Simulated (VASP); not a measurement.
# Li3Mg (I4/mmm) in VASP: further runs

Li3Mg is run at these levels: PBEsol, r2SCAN; tasks: single point.

Program: VASP 6.6.1. These are calculated values, not measurements. Logs are shortened: lines on timing, memory, paths and dates and some standing lists are left out, and cuts for length are marked.

## Step 1: The cell of the first run

Symmetry: I4/mmm, No. 139, tetragonal system. Conventional cell: a = 4.151 Å, b = 4.151 Å, c = 8.743 Å, α = 90.00°, β = 90.00°, γ = 90.00°. Within 3.9 Å of Li (site symmetry 4/mmm) lie 4 Mg at 2.94 Å and 8 Li at 3.01 Å. Li (site symmetry -4m2) has 8 Li at 2.94 to 3.01 Å and 4 Mg at 3.01 Å within 3.9 Å. Within 3.9 Å of Mg (site symmetry 4/mmm) lie 12 Li at 2.94 to 3.01 Å.

## Step 2: Single point, PBEsol (strained)

INCAR reads:

```
SYSTEM = Li3Mg
PREC = Accurate
ENCUT = 520
EDIFF = 1E-6
ISMEAR = 0
SIGMA = 0.1
LREAL = .False.
LASPH = .True.
NELM = 100
ALGO = Normal
ISIF = 2
LWAVE = .False.
LCHARG = .False.
GGA = PS
NBANDS = 14
```

KPOINTS reads:

```
Automatic mesh
0
Gamma
  14 14 14
  0 0 0
```

POSCAR reads:

```
Li3Mg
1.0
   -2.0756061343      2.0756061343      4.3716807750
    2.0756061343     -2.0756061343      4.3716807750
    2.0756061343      2.0756061343     -4.3716807750
Li Mg
3 1
Direct
    0.5000000000      0.5000000000      0.0000000000
    0.2500000000      0.7500000000      0.5000000000
    0.7500000000      0.2500000000      0.5000000000
    0.0000000000      0.0000000000      0.0000000000
```

Potentials or basis: VASP PAW PBE potentials, release 64 (Li_sv, Mg).

On the command line:

```bash
$ cat potpaw_PBE.64/Li_sv/POTCAR potpaw_PBE.64/Mg/POTCAR > POTCAR
$ mpirun -np 1 vasp_std > vasp.out
```

OUTCAR:

```text
SYSTEM = Li3Mg
   PREC = Accurate
   ENCUT = 520
   EDIFF = 1E-6
   ISMEAR = 0
   LREAL = .False.
   LASPH = .True.
   NELM = 100
   ISIF = 2
   GGA = PS

 ion  position               nearest neighbor table
   1  0.500  0.500  0.000-   4 2.94   4 2.94   4 2.94   4 2.94
   2  0.250  0.750  0.500-   4 3.01   4 3.01   4 3.01   4 3.01
   3  0.750  0.250  0.500-   4 3.01   4 3.01   4 3.01   4 3.01
   4  0.000  0.000  0.000-   1 2.94   1 2.94   1 2.94   1 2.94   3 3.01   2 3.01   3 3.01   2 3.01
                             3 3.01   3 3.01   2 3.01   2 3.01

  LATTYP: Found a body centered tetragonal cell.
 ALAT       =     4.1512122686
 C/A-ratio  =     2.1062188547

  Lattice vectors:

 A1 = (  -2.0756061343,   2.0756061343,   4.3716807750)
 A2 = (   2.0756061343,  -2.0756061343,   4.3716807750)
 A3 = (   2.0756061343,   2.0756061343,  -4.3716807750)

Analysis of symmetry for initial positions (statically):
=====================================================================
 Subroutine PRICEL returns:
 Original cell was already a primitive cell.

 Routine SETGRP: Setting up the symmetry group for a
 body centered tetragonal supercell.

 Subroutine GETGRP returns: Found 16 space group operations
 (whereof 16 operations were pure point group operations)
 out of a pool of 16 trial point group operations.

The static configuration has the point symmetry D_4h.

Analysis of symmetry for dynamics (positions and initial velocities):
=====================================================================
 Subroutine PRICEL returns:
 Original cell was already a primitive cell.

 Routine SETGRP: Setting up the symmetry group for a
 body centered tetragonal supercell.

 Subroutine GETGRP returns: Found 16 space group operations
 (whereof 16 operations were pure point group operations)
 out of a pool of 16 trial point group operations.

The dynamic configuration has the point symmetry D_4h.

 Subroutine INISYM returns: Found 16 space group operations
 (whereof 16 operations are pure point group operations),
 and found     1 'primitive' translations

----------------------------------------------------------------------------------------

                                     Primitive cell

  volume of cell :      75.3353

  direct lattice vectors                    reciprocal lattice vectors
    -2.075606134  2.075606134  4.371680775     0.000000000  0.240893487  0.114372486
     2.075606134 -2.075606134  4.371680775     0.240893487  0.000000000  0.114372486
     2.075606134  2.075606134 -4.371680775     0.240893487  0.240893487  0.000000000

  length of vectors
     5.265726393  5.265726393  5.265726393     0.266665967  0.266665967  0.340674837

  position of ions in fractional coordinates (direct lattice)
     0.500000000  0.500000000  0.000000000
     0.250000000  0.750000000  0.500000000
     0.750000000  0.250000000  0.500000000
     0.000000000  0.000000000  0.000000000

  ion indices of the primitive-cell ions
   primitive index   ion index
                 1           1
                 2           2
                 3           3
                 4           4

----------------------------------------------------------------------------------------

 KPOINTS: Automatic mesh

Automatic generation of k-mesh.
 Grid dimensions read from file:
 generate k-points for:   14   14   14

 Generating k-lattice:

  Cartesian coordinates                     Fractional coordinates (reciprocal lattice)
     0.000000000  0.017206678  0.008169463     0.071428571  0.000000000  0.000000000
     0.017206678  0.000000000  0.008169463     0.000000000  0.071428571  0.000000000
     0.017206678  0.017206678  0.000000000     0.000000000  0.000000000  0.071428571

  Length of vectors
     0.019047569  0.019047569  0.024333917

  Shift w.r.t. Gamma in fractional coordinates (k-lattice)
     0.000000000  0.000000000  0.000000000

 Subroutine IBZKPT returns following result:
 ===========================================

 Found    244 irreducible k-points:

 Following reciprocal coordinates:
            Coordinates               Weight
  0.000000  0.000000  0.000000      1.000000
  0.071429  0.000000  0.000000      8.000000
  0.142857  0.000000  0.000000      8.000000
  0.214286  0.000000 -0.000000      8.000000
  0.285714  0.000000 -0.000000      8.000000
  0.357143  0.000000 -0.000000      8.000000
[... 16 lines left out ...]
  0.214286  0.142857  0.000000     16.000000
  0.285714  0.142857 -0.000000     16.000000
 [... further k-points ...]
   k-points           NKPTS =    244   k-points in BZ     NKDIM =    244   number of bands    NBANDS=     14
   number of dos      NEDOS =    301   number of ions     NIONS =      4
   total plane-waves  NPLWV =  64000
   dimension x,y,z NGX =    40 NGY =   40 NGZ =   40
   dimension x,y,z NGXF=    80 NGYF=   80 NGZF=   80
   ions per type =               3   1
   NGX,Y,Z   is equivalent  to a cutoff of  12.63, 12.63, 12.63 a.u.
   NGXF,Y,Z  is equivalent  to a cutoff of  25.26, 25.26, 25.26 a.u.
 SYSTEM =  Li3Mg
   PREC   = accura    normal or accurate (medium, high low for compatibility)
   ISTART =      0    job   : 0-new  1-cont  2-samecut
   ICHARG =      2    charge: 1-file 2-atom 10-const
   ISPIN  =      1    spin polarized calculation?
   LNONCOLLINEAR =      F non collinear calculations
   LSORBIT =      F    spin-orbit coupling
   LASPH  =      T    aspherical Exc in radial PAW
   ENCUT  =  520.0 eV  38.22 Ry    6.18 a.u.   9.79  9.79  9.79*2*pi/ulx,y,z
   NELM   =    100;   NELMIN=  2; NELMDL= -5     # of ELM steps
   EDIFF  = 0.1E-05   stopping-criterion for ELM
   LREAL  =      F    real-space projection
[... 7 lines left out ...]
   TEBEG  =    0.0;   TEEND  =   0.0 temperature during run
   PSTRESS=    0.0 pullay stress
   NELECT =      11.0000    total number of electrons
   NUPDOWN=      -1.0000    fix difference up-down
   EMIN   =  10.00;   EMAX   =-10.00  energy-range for DOS
   EFERMI =   0.00;   METHOD = LEGACY
   ISMEAR =     0;   SIGMA  =   0.10  broadening in eV -4-tet -1-fermi 0-gaus
   EFERMI_NEDOS =   21; number of points for ismear=-14 and -15
   IALGO  =     38    algorithm
   IMIX   =      4    mixing-type and parameters
     AMIX     =   0.40;   BMIX     =  1.00
     AMIX_MAG =   1.60;   BMIX_MAG =  1.00
  volume/ion in A,a.u.               =      18.83       127.10
  Fermi-wavevector in a.u.,A,eV,Ry     =   0.862064  1.629065 10.111234  0.743155
  Thomas-Fermi vector in A             =   1.979811
   LORBIT       =      0    0 simple, 1 ext, 2 COOP (PROOUT), +10 PAW based schemes
   GGA     = PS    functional components
   LHFCALC =     F    Hartree Fock is set to
   AEXX    =    0.0000 exact exchange contribution
   IVDW    =     0    specifies the selected vdW correction
   LEPSILON=     F    determine dielectric tensor
   LRPA    =     F    only Hartree local field effects (RPA)
 non-spin polarized calculation
 Gauss-broadening in eV      SIGMA  =   0.10
  energy-cutoff  :      520.00
  volume of cell :       75.34
 maximum number of plane-waves:      2046
   NGX = 19   NGY = 19   NGZ = 19

 number of electron      11.0000009 magnetization

 Free energy of the ion-electron system (eV)
  ---------------------------------------------------
  ext. energy  EPLUGINS =         0.00000000
  ---------------------------------------------------
  free energy    TOTEN  =        -7.72568807 eV

  energy without entropy =       -7.71660676  energy(sigma->0) =       -7.72114742

 E-fermi :   1.4071     XC(G=0):  -7.7492

 val. band max:        1.3998851216   @ k =   0.2143   0.1429   0.0000
 cond. band min:       1.4089481821   @ k =   0.2857   0.2143   0.0714
 fundamental gap:      0.0090630605
 Fermi energy:         1.4071345550

 k-point     1 :       0.0000    0.0000    0.0000
  band No.  band energies     occupation
      1     -44.1694      2.00000
      2     -44.1374      2.00000
      3     -44.1211      2.00000
      4      -3.3869      2.00000
      5       2.1608      0.00000
      6       4.7159      0.00000
      7       4.7159      0.00000
      8       4.7845      0.00000
      9       4.7845      0.00000
     10       4.9233      0.00000
     11       5.2103      0.00000
     12       6.0321      0.00000
     13       8.9877      0.00000
     14      10.5560      0.00000

 k-point     2 :       0.0714    0.0000    0.0000
  band No.  band energies     occupation
      1     -44.1692      2.00000
      2     -44.1374      2.00000
      3     -44.1213      2.00000
      4      -3.3439      2.00000
      5       2.1292      0.00000
      6       3.9487      0.00000
      7       4.4561      0.00000
      8       4.5325      0.00000
      9       5.0308      0.00000
     10       5.0711      0.00000
     11       5.8483      0.00000
     12       6.4858      0.00000
     13       9.0960      0.00000
     14       9.9800      0.00000

 k-point     3 :       0.1429    0.0000    0.0000
  band No.  band energies     occupation
      1     -44.1686      2.00000
      2     -44.1371      2.00000
      3     -44.1221      2.00000
      4      -3.2153      2.00000
      5       2.0468      0.00000
      6       2.9901      0.00000
      7       3.8910      0.00000
      8       4.4216      0.00000
      9       5.3162      0.00000
     10       5.4915      0.00000
     11       6.5844      0.00000
     12       7.2241      0.00000
     13       8.9972      0.00000
     14       9.4369      0.00000

 k-point     4 :       0.2143    0.0000   -0.0000
  band No.  band energies     occupation
      1     -44.1678      2.00000
      2     -44.1366      2.00000
      3     -44.1233      2.00000
      4      -3.0023      2.00000
      5       1.8574      0.00000
      6       2.1546      0.00000
      7       3.3719      0.00000
      8       4.4135      0.00000
      9       5.7405      0.00000
     10       6.0142      0.00000
     11       7.1125      0.00000
     12       7.9719      0.00000
     13       8.0876      0.00000
     14       9.9173      0.00000

 k-point     5 :       0.2857    0.0000   -0.0000
  band No.  band energies     occupation
      1     -44.1670      2.00000
      2     -44.1357      2.00000
      3     -44.1250      2.00000
      4      -2.7078      2.00000
      5       1.1103      1.99997
      6       1.9640      0.00000
      7       2.9312      0.00000
      8       4.5086      0.00000
      9       6.2455      0.00000
     10       6.6331      0.00000
     11       7.2774      0.00000
[... 276 lines left out ...]
 k-point    22 :       0.1429    0.1429    0.0000
  band No.  band energies     occupation
      1     -44.1676      2.00000
      2     -44.1370      2.00000
      3     -44.1230      2.00000
      4      -2.9841      2.00000
      5       1.5950      0.00790
      6       2.6685      0.00000
      7       2.8026      0.00000
      8       4.9333      0.00000
      9       5.0580      0.00000
     10       6.0553      0.00000
     11       7.7886      0.00000
     12       7.8936      0.00000
     13       8.3490      0.00000
     14      10.2706      0.00000

 k-point    23 :       0.2143    0.1429    0.0000
  band No.  band energies     occupation
      1     -44.1669      2.00000
      2     -44.1366      2.00000
      3     -44.1241      2.00000
      4      -2.7416      2.00000
      5       1.3999      1.08166
      6       1.8973      0.00000
      7       2.6784      0.00000
      8       4.6340      0.00000
      9       5.5706      0.00000
     10       6.2028      0.00000
     11       7.8512      0.00000
     12       8.3852      0.00000
     13       8.8946      0.00000
     14      10.6785      0.00000

 k-point    24 :       0.2857    0.1429   -0.0000
  band No.  band energies     occupation
      1     -44.1662      2.00000
      2     -44.1358      2.00000
      3     -44.1256      2.00000
      4      -2.4193      2.00000
      5       0.9211      2.00000
      6       1.4555      0.49426
      7       2.6569      0.00000
      8       4.3758      0.00000
      9       5.9804      0.00000
     10       6.2276      0.00000
     11       8.1102      0.00000
     12       8.5303      0.00000
     13       9.8931      0.00000
     14      10.3148      0.00000

 [... further k-points ...]
[... 5 lines left out ...]
  --------------------------------------------------------------------------------------
  -------------------------------------------------------------------------------------
  Total        0.6406337      0.6406337      0.4155281      0.0000000      0.0000000     -0.0000000
  in kB       13.6245454     13.6245454      8.8371587      0.0000000      0.0000000     -0.0000000
  external PRESSURE =      12.0287498 kB  Pullay stress =       0.0000000 kB

 VOLUME and BASIS-vectors are now :
 -----------------------------------------------------------------------------
  energy-cutoff  :      520.00
  volume of cell :       75.34
      direct lattice vectors                 reciprocal lattice vectors
    -2.075606134  2.075606134  4.371680775     0.000000000  0.240893487  0.114372486
     2.075606134 -2.075606134  4.371680775     0.240893487  0.000000000  0.114372486
     2.075606134  2.075606134 -4.371680775     0.240893487  0.240893487  0.000000000

 POSITION                                       TOTAL-FORCE (eV/Angst)
 -----------------------------------------------------------------------------------
      0.00000      0.00000      4.37168        -0.000000      0.000000      0.000000
      2.07561      0.00000      2.18584         0.000000     -0.000000      0.000000
      0.00000      2.07561      2.18584        -0.000000      0.000000     -0.000000
      0.00000      0.00000      0.00000        -0.000000      0.000000      0.000000
 -----------------------------------------------------------------------------------
    total drift:                               -0.000000     -0.000000      0.000000

  FREE ENERGIE OF THE ION-ELECTRON SYSTEM (eV)
  ---------------------------------------------------
  free  energy   TOTEN  =        -7.7256880746 eV

  energy  without entropy=       -7.7166067637  energy(sigma->0) =       -7.72114742
```

Run time: 6 min. Hardware: 1 thread of Intel Xeon Platinum 8375C at 2.90GHz (Ice Lake), shared host; peak memory 0.4 GiB.

What came out:

- Free energy: -7.7257 eV
- Band gap on the k mesh: zero (an odd number of electrons rules out a gap without spin polarisation)

Levels at points of the mesh, in eV from the Fermi level:
| k point | band 3 | band 4 | band 5 | band 6 | band 7 | band 8 |
| --- | --- | --- | --- | --- | --- | --- |
| (0.00, 0.00, 0.00) | -45.53 | -4.79 | 0.75 | 3.31 | 3.31 | 3.38 |
| (0.50, 0.00, 0.00) | -45.54 | -3.10 | -2.07 | 0.67 | 0.72 | 3.91 |
| (0.50, 0.50, 0.00) | -45.54 | -1.60 | -0.99 | -0.61 | -0.28 | 1.63 |
| (0.50, 0.50, 0.50) | -45.53 | -3.74 | -2.50 | 1.47 | 1.47 | 4.18 |

Caveat: the cell differs from its parent crystal (strained); the cutoff is under 1.25 times the usual one of these potentials, so pressure, stress and relaxed cells hold a basis-set (Pulay) error; the PAW data sets were made with another functional, which shifts forces and pressure a little.

(Continued in part 2 of 2.)
